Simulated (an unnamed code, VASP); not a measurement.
# Al2CoO4 in two plane-wave programs

One calculation is typed for both programs; each brings its own data sets and cutoff. How far apart do they land?

Program: the unnamed code. Level of theory: plane waves, with VASP 6.6.1 beside it; single point at PBE, DFT+U. Results are calculated unless marked as measured.

In doubt: warnings of the run leave room for a lower electronic state, so energies may not be the lowest and differences between runs may mislead.

### 1. The structure

The structure is cubic, space group Fd-3m (No. 227). Conventional cell: a = 8.080 Å, b = 8.080 Å, c = 8.080 Å, α = 90.00°, β = 90.00°, γ = 90.00°. Nearest to Al lie 6 O at 1.91 Å. Nearest to Co lie 4 O at 1.95 Å. Nearest to O lie 3 Al at 1.91 Å and 1 Co at 1.95 Å. Farther neighbours and most contacts between anions are not listed.

As a file:

```xyz
14
Lattice="0.0000 4.0402 4.0402 4.0402 0.0000 4.0402 4.0402 4.0402 0.0000" Properties=species:S:1:pos:R:3 pbc="T T T"
Al    3.0302    5.0503    3.0302
Al    5.0503    3.0302    3.0302
Al    3.0302    3.0302    5.0503
Al    5.0503    5.0503    5.0503
Co    0.0000    0.0000    0.0000
Co    2.0201    2.0201    2.0201
O     4.9333    3.1471    4.9333
O     6.9534    6.9534    6.9534
O     4.9333    4.9333    3.1471
O     3.1471    4.9333    4.9333
O     6.9534    5.1672    5.1672
O     5.1672    5.1672    6.9534
O     3.1471    3.1471    3.1471
O     5.1672    6.9534    5.1672
```

### 2. VASP: single point, PBE, DFT+U

With cell and atoms fixed, the geometry can't cause a difference; cores, projectors, grids and the points listed under the comparison can.

Lines of VASP's logs that name or quote its potential files are left out.

Input file INCAR:

```
SYSTEM = Al2CoO4
PREC = Normal
ENCUT = 480
EDIFF = 1E-06
NELM = 150
ISMEAR = -1
SIGMA = 0.02
LREAL = .FALSE.
ALGO = Normal
GGA = PE
NBANDS = 51
ISPIN = 2
MAGMOM = 0 0 0 0 3 3 0 0 0 0 0 0 0 0
LDAU = .TRUE.
LDAUTYPE = 2
LDAUL = -1 2 -1
LDAUU = 0 3.5 0
LDAUJ = 0 0 0
LDAUPRINT = 1
LASPH = .TRUE.
LMAXMIX = 4
LORBIT = 11
LWAVE = .FALSE.
LCHARG = .TRUE.
KPAR = 4
AMIX = 0.2
BMIX = 1E-04
AMIX_MAG = 0.8
BMIX_MAG = 1E-04
```

Input file POSCAR:

```
Al2CoO4
1.0
    0.0000000000      4.0402036295      4.0402036295
    4.0402036295      0.0000000000      4.0402036295
    4.0402036295      4.0402036295      0.0000000000
Al Co O
4 2 8
Direct
    0.6250000000      0.1250000000      0.6250000000
    0.1250000000      0.6250000000      0.6250000000
    0.6250000000      0.6250000000      0.1250000000
    0.6250000000      0.6250000000      0.6250000000
    0.0000000000      0.0000000000      0.0000000000
    0.2500000000      0.2500000000      0.2500000000
    0.3894718400      0.8315844900      0.3894718400
    0.8605281600      0.8605281600      0.8605281600
    0.3894718400      0.3894718400      0.8315844900
    0.8315844900      0.3894718400      0.3894718400
    0.4184155100      0.8605281600      0.8605281600
    0.8605281600      0.8605281600      0.4184155100
    0.3894718400      0.3894718400      0.3894718400
    0.8605281600      0.4184155100      0.8605281600
```

Input file KPOINTS:

```
Automatic mesh
0
Gamma
6 6 6
0 0 0
```

PAW data sets: Al, Co and O (PBE family, release 64).

Run with:

```bash
$ mpirun -np 4 vasp_std
```

Numbers of over 12 decimals in the logs are rounded to 6 here.

Output:

```text
[banner, memory and clock lines left out]
running    4 mpi-ranks, on    1 nodes
 distrk:  each k-point on    1 cores,    4 groups
 distr:  one band on    1 cores,    1 groups

 POSCAR found type information on POSCAR AlCoO
 POSCAR found :  3 types and      14 ions
 LDA part: xc-table for (Slater+PW92), standard interpolation
 POSCAR, INCAR and KPOINTS ok, starting setup
 FFT: planning ... GRIDC
 FFT: planning ... GRID_SOFT
 FFT: planning ... GRID
 WAVECAR not read
 entering main loop
       N       E                     dE             d eps       ncg     rms          rms(c)
DAV:   1     0.797848007231E+03    0.79785E+03   -0.34719E+04  3264   0.149E+03
DAV:   2    -0.529520340300E+01   -0.80314E+03   -0.73668E+03  3658   0.407E+02
DAV:   3    -0.108297618787E+03   -0.10300E+03   -0.10122E+03  3677   0.166E+02
DAV:   4    -0.112176325427E+03   -0.38787E+01   -0.38212E+01  4048   0.346E+01
DAV:   5    -0.112330072869E+03   -0.15375E+00   -0.15320E+00  4277   0.660E+00    0.308E+01
DAV:   6    -0.974243371753E+02    0.14906E+02   -0.54375E+01  4973   0.528E+01    0.254E+01
DAV:   7    -0.991802095374E+02   -0.17559E+01   -0.10700E+01  4392   0.193E+01    0.178E+01
DAV:   8    -0.994330594368E+02   -0.25285E+00   -0.22501E+00  4233   0.967E+00    0.105E+01
DAV:   9    -0.997850869049E+02   -0.35203E+00   -0.37356E-01  4380   0.501E+00    0.352E+00
DAV:  10    -0.998149129655E+02   -0.29826E-01   -0.67825E-02  3858   0.168E+00    0.188E+00
DAV:  11    -0.998298473720E+02   -0.14934E-01   -0.90356E-02  4130   0.182E+00    0.340E-01
DAV:  12    -0.998305155108E+02   -0.66814E-03   -0.92564E-03  4734   0.859E-01    0.193E-01
DAV:  13    -0.998313426739E+02   -0.82716E-03   -0.14498E-03  4196   0.338E-01    0.121E-01
DAV:  14    -0.998314138388E+02   -0.71165E-04   -0.20950E-04  4580   0.122E-01    0.555E-02
DAV:  15    -0.998314457677E+02   -0.31929E-04   -0.80201E-05  4641   0.837E-02    0.165E-02
DAV:  16    -0.998314464616E+02   -0.69389E-06   -0.14876E-05  4188   0.332E-02    0.110E-02
DAV:  17    -0.998314478877E+02   -0.14261E-05   -0.24253E-06  3019   0.175E-02    0.315E-03
DAV:  18    -0.998314479250E+02   -0.37298E-07   -0.11671E-06  2132   0.806E-03
   1 F= -.99831448E+02 E0= -.99831448E+02  d E =-.102059E-11  mag=     6.0000
```

From OUTCAR (step 2):

```text
ion  position               nearest neighbor table
   1  0.625  0.125  0.625-   8 1.91  13 1.91  12 1.91   9 1.91  10 1.91  11 1.91   4 2.86   3 2.86
                             2 2.86   3 2.86   4 2.86   2 2.86
   2  0.125  0.625  0.625-   8 1.91  13 1.91  12 1.91   9 1.91   7 1.91  14 1.91   4 2.86   3 2.86
                             1 2.86   1 2.86   3 2.86   4 2.86
   3  0.625  0.625  0.125-   8 1.91  13 1.91  10 1.91  11 1.91   7 1.91  14 1.91   4 2.86   1 2.86
                             2 2.86   4 2.86   1 2.86   2 2.86
   4  0.625  0.625  0.625-   7 1.91   9 1.91  10 1.91  11 1.91  12 1.91  14 1.91   1 2.86   2 2.86
                             3 2.86   3 2.86   1 2.86   2 2.86
   5  0.000  0.000  0.000-  11 1.95  12 1.95  14 1.95   8 1.95
   6  0.250  0.250  0.250-   7 1.95   9 1.95  10 1.95  13 1.95
   7  0.389  0.832  0.389-   4 1.91   3 1.91   2 1.91   6 1.95
   8  0.861  0.861  0.861-   1 1.91   2 1.91   3 1.91   5 1.95
   9  0.389  0.389  0.832-   4 1.91   2 1.91   1 1.91   6 1.95
  10  0.832  0.389  0.389-   4 1.91   3 1.91   1 1.91   6 1.95
  11  0.418  0.861  0.861-   4 1.91   3 1.91   1 1.91   5 1.95
  12  0.861  0.861  0.418-   4 1.91   2 1.91   1 1.91   5 1.95
  13  0.389  0.389  0.389-   1 1.91   2 1.91   3 1.91   6 1.95
  14  0.861  0.418  0.861-   4 1.91   3 1.91   2 1.91   5 1.95

  LATTYP: Found a face centered cubic cell.
 ALAT       =     8.0804072590

 Subroutine GETGRP returns: Found 48 space group operations
 (whereof 24 operations were pure point group operations)

The static configuration has the point symmetry T_d .
 The point group associated with its full space group is O_h .

 Found     16 irreducible k-points:

   k-points           NKPTS =     16   k-points in BZ     NKDIM =     16   number of bands    NBANDS=     51

   dimension x,y,z NGX =    32 NGY =   32 NGZ =   32
   dimension x,y,z NGXF=    64 NGYF=   64 NGZF=   64

   ENCUT  =  480.0 eV  35.28 Ry    5.94 a.u.  10.21 10.21 10.21*2*pi/ulx,y,z

   NELECT =      78.0000    total number of electrons

 k-points in reciprocal lattice and weights: Automatic mesh
   0.00000000  0.00000000  0.00000000       0.005
   0.16666667  0.00000000  0.00000000       0.037
   0.33333333  0.00000000  0.00000000       0.037
   0.50000000  0.00000000  0.00000000       0.019
   0.16666667  0.16666667  0.00000000       0.028
   0.33333333  0.16666667  0.00000000       0.111
   0.50000000  0.16666667  0.00000000       0.111
  -0.33333333  0.16666667  0.00000000       0.111
  -0.16666667  0.16666667  0.00000000       0.056
[...]
-0.33333333  0.33333333  0.16666667       0.111
  -0.33333333  0.50000000  0.16666667       0.056

atom =   5  type =  2  l = 2

 onsite density matrix

spin component  1

  0.9916  0.0000 -0.0000 -0.0000  0.0000
  0.0000  0.9916 -0.0000  0.0000  0.0000
 -0.0000 -0.0000  0.9705  0.0000  0.0000
 -0.0000  0.0000  0.0000  0.9916 -0.0000
  0.0000  0.0000  0.0000 -0.0000  0.9705

spin component  2

  0.1145 -0.0000  0.0000  0.0000  0.0000
 -0.0000  0.1145  0.0000 -0.0000  0.0000
  0.0000  0.0000  0.9652  0.0000  0.0000
  0.0000 -0.0000  0.0000  0.1145  0.0000
  0.0000  0.0000  0.0000  0.0000  0.9652

 occupancies and eigenvectors

  o =  0.1145  v =  0.0000  0.0000  0.0000  0.0000  0.0000  1.0000  0.0000  0.0000  0.0000  0.0000      0.0000  0.0000  0.0000  0.0000  0.0000  0.0000  0.0000  0.0000  0.0000  0.0000
  o =  0.1145  v =  0.0000  0.0000  0.0000  0.0000  0.0000  0.0000  0.0470  0.0000 -0.9989 -0.0000      0.0000  0.0000  0.0000  0.0000  0.0000  0.0000  0.0000  0.0000  0.0000  0.0000
  o =  0.1145  v =  0.0000  0.0000  0.0000  0.0000  0.0000  0.0000 -0.9989  0.0000 -0.0470 -0.0000      0.0000  0.0000  0.0000  0.0000  0.0000  0.0000  0.0000  0.0000  0.0000  0.0000
  o =  0.9652  v =  0.0000  0.0000  0.0000  0.0000  0.0000  0.0000 -0.0000 -0.9933 -0.0000  0.1155      0.0000  0.0000  0.0000  0.0000  0.0000  0.0000  0.0000  0.0000  0.0000  0.0000
  o =  0.9652  v =  0.0000  0.0000  0.0000  0.0000  0.0000  0.0000 -0.0000  0.1155 -0.0000  0.9933      0.0000  0.0000  0.0000  0.0000  0.0000  0.0000  0.0000  0.0000  0.0000  0.0000
  o =  0.9705  v =  0.0000  0.0000 -0.9989  0.0000  0.0473  0.0000  0.0000  0.0000  0.0000  0.0000      0.0000  0.0000  0.0000  0.0000  0.0000  0.0000  0.0000  0.0000  0.0000  0.0000
  o =  0.9705  v =  0.0000 -0.0000  0.0473 -0.0000  0.9989  0.0000  0.0000  0.0000  0.0000  0.0000      0.0000  0.0000  0.0000  0.0000  0.0000  0.0000  0.0000  0.0000  0.0000  0.0000
  o =  0.9916  v =  1.0000  0.0000  0.0000  0.0000  0.0000  0.0000  0.0000  0.0000  0.0000  0.0000      0.0000  0.0000  0.0000  0.0000  0.0000  0.0000  0.0000  0.0000  0.0000  0.0000
[...]
o =  0.9916  v =  1.0000  0.0000  0.0000  0.0000  0.0000  0.0000  0.0000  0.0000  0.0000  0.0000      0.0000  0.0000  0.0000  0.0000  0.0000  0.0000  0.0000  0.0000  0.0000  0.0000

 average (electrostatic) potential at core
       1 -72.2344       2 -72.2344       3 -72.2344       4 -72.2344       5 -81.3797
       6 -81.3797       7 -67.9867       8 -67.9867       9 -67.9867      10 -67.9867
      11 -67.9867      12 -67.9867      13 -67.9867      14 -67.9867

 E-fermi :   6.6023

 spin component 1
 k-point     1 :       0.0000    0.0000    0.0000
  band No.  band energies     occupation
    ...
     38       5.5297      1.00000
     39       5.5297      1.00000
     40       5.9837      1.00000
     41       5.9837      1.00000
     42       5.9838      1.00000
     43       9.9956      0.00000
     44      13.7461      0.00000
     45      13.7461      0.00000
     46      13.7461      0.00000
     47      14.1023      0.00000
    ...

 k-point     2 :       0.1667    0.0000    0.0000
  band No.  band energies     occupation
    ...
     38       5.5188      1.00000
     39       5.5263      1.00000
     40       5.5264      1.00000
     41       5.9397      1.00000
     42       5.9398      1.00000
     43      10.4526      0.00000
     44      13.5084      0.00000
     45      13.9346      0.00000
     46      13.9346      0.00000
     47      14.1771      0.00000
    ...

 k-point     3 :       0.3333    0.0000    0.0000
  band No.  band energies     occupation
    ...
     38       4.8962      1.00000
     39       5.5367      1.00000
     40       5.5368      1.00000
     41       5.8058      1.00000
     42       5.8059      1.00000
     43      11.4144      0.00000
     44      13.0871      0.00000
     45      14.2862      0.00000
     46      14.4365      0.00000
     47      14.4365      0.00000
    ...

 k-point     4 :       0.5000    0.0000    0.0000
  band No.  band energies     occupation
    ...
     38       4.9333      1.00000
     39       5.6340      1.00000
     40       5.6341      1.00000
     41       5.6379      1.00000
     42       5.6380      1.00000
     43      12.2400      0.00000
     44      12.5373      0.00000
     45      14.3489      0.00000
     46      14.7708      0.00000
     47      14.7708      0.00000
    ...

 k-point     5 :       0.1667    0.1667    0.0000
  band No.  band energies     occupation
    ...
     38       5.5389      1.00000
     39       5.5389      1.00000
     40       5.5873      1.00000
     41       5.8273      1.00000
     42       5.8273      1.00000
     43      10.5986      0.00000
     44      13.7034      0.00000
     45      13.9001      0.00000
     46      13.9001      0.00000
     47      14.1661      0.00000
    ...

 k-point     6 :       0.3333    0.1667    0.0000
  band No.  band energies     occupation
    ...
     38       5.0572      1.00000
     39       5.4481      1.00000
     40       5.5563      1.00000
     41       5.6672      1.00000
     42       5.7688      1.00000
     43      11.3725      0.00000
     44      13.4641      0.00000
     45      14.0625      0.00000
     46      14.2870      0.00000
     47      14.6442      0.00000
    ...

  Total        6.1877951      6.1877951      6.1877951     -0.0000000     -0.0000000      0.0000000
  in kB       75.1634570     75.1634570     75.1634570     -0.0000000     -0.0000000      0.0000000
  external PRESSURE =      75.1634570 kB  Pullay stress =       0.0000000 kB

  energy-cutoff  :      480.00
  volume of cell :      131.90
      direct lattice vectors                 reciprocal lattice vectors
     0.000000000  4.040203629  4.040203629    -0.123756139  0.123756139  0.123756139
     4.040203629  0.000000000  4.040203629     0.123756139 -0.123756139  0.123756139
     4.040203629  4.040203629  0.000000000     0.123756139  0.123756139 -0.123756139

 POSITION                                       TOTAL-FORCE (eV/Angst)
 -----------------------------------------------------------------------------------
      3.03015      5.05025      3.03015        -0.000000     -0.000000     -0.000000
      5.05025      3.03015      3.03015        -0.000000     -0.000000     -0.000000
      3.03015      3.03015      5.05025        -0.000000     -0.000000     -0.000000
      5.05025      5.05025      5.05025        -0.000000     -0.000000     -0.000000
      0.00000      0.00000      0.00000        -0.000000     -0.000000     -0.000000
      2.02010      2.02010      2.02010        -0.000000     -0.000000     -0.000000
      4.93332      3.14709      4.93332         0.114112     -0.114112      0.114112
      6.95342      6.95342      6.95342         0.114112      0.114112      0.114112
      4.93332      4.93332      3.14709         0.114112      0.114112     -0.114112
      3.14709      4.93332      4.93332        -0.114112      0.114112      0.114112
      6.95342      5.16719      5.16719         0.114112     -0.114112     -0.114112
      5.16719      5.16719      6.95342        -0.114112     -0.114112      0.114112
      3.14709      3.14709      3.14709        -0.114112     -0.114112     -0.114112
      5.16719      6.95342      5.16719        -0.114112      0.114112     -0.114112
 -----------------------------------------------------------------------------------
    total drift:                                0.000000      0.000000      0.000000

  FREE ENERGIE OF THE ION-ELECTRON SYSTEM (eV)
  ---------------------------------------------------
  free  energy   TOTEN  =       -99.8314479250 eV

  energy  without entropy=      -99.8314479250  energy(sigma->0) =      -99.83144793

 total charge
# of ion       s       p       d       tot
------------------------------------------
    1        0.313   0.403   0.000   0.716
    2        0.313   0.403   0.000   0.716
    3        0.313   0.403   0.000   0.716
    4        0.313   0.403   0.000   0.716
    5        0.354   0.449   7.163   7.967
    6        0.354   0.449   7.163   7.967
    7        1.552   3.608   0.000   5.161
    8        1.552   3.608   0.000   5.161
    9        1.552   3.608   0.000   5.161
   10        1.552   3.608   0.000   5.161
   11        1.552   3.608   0.000   5.161
   12        1.552   3.608   0.000   5.161
   13        1.552   3.608   0.000   5.161
   14        1.552   3.608   0.000   5.161
--------------------------------------------------
tot         14.380  31.376  14.327  60.083

 magnetization (x)
# of ion       s       p       d       tot
------------------------------------------
    1        0.001   0.002   0.000   0.004
    2        0.001   0.002   0.000   0.004
    3        0.001   0.002   0.000   0.004
    4        0.001   0.002   0.000   0.004
    5        0.016   0.050   2.640   2.705
    6        0.016   0.050   2.640   2.705
    7        0.003   0.040   0.000   0.043
    8        0.003   0.040   0.000   0.043
    9        0.003   0.040   0.000   0.043
   10        0.003   0.040   0.000   0.043
   11        0.003   0.040   0.000   0.043
   12        0.003   0.040   0.000   0.043
   13        0.003   0.040   0.000   0.043
   14        0.003   0.040   0.000   0.043
--------------------------------------------------
tot          0.064   0.427   5.279   5.771

[... 6 further parts left out ...]
```

The magnetic state follows from one typed start and may not be the lowest.

(Part 1 of 2 ends here.)

[Lines on the potential files, build, host, timing and source positions are cut from VASP's logs without a mark.]

[Logs are printed without paths, hosts, clocks, repeated set-up lines and the standing remarks that a program may print on its own settings, such as how far it seeks lower states.]

[Hosts, paths, dates, database ids (printed as entryN), source tags and the programs' standing remarks are cut or masked in the printed files.]
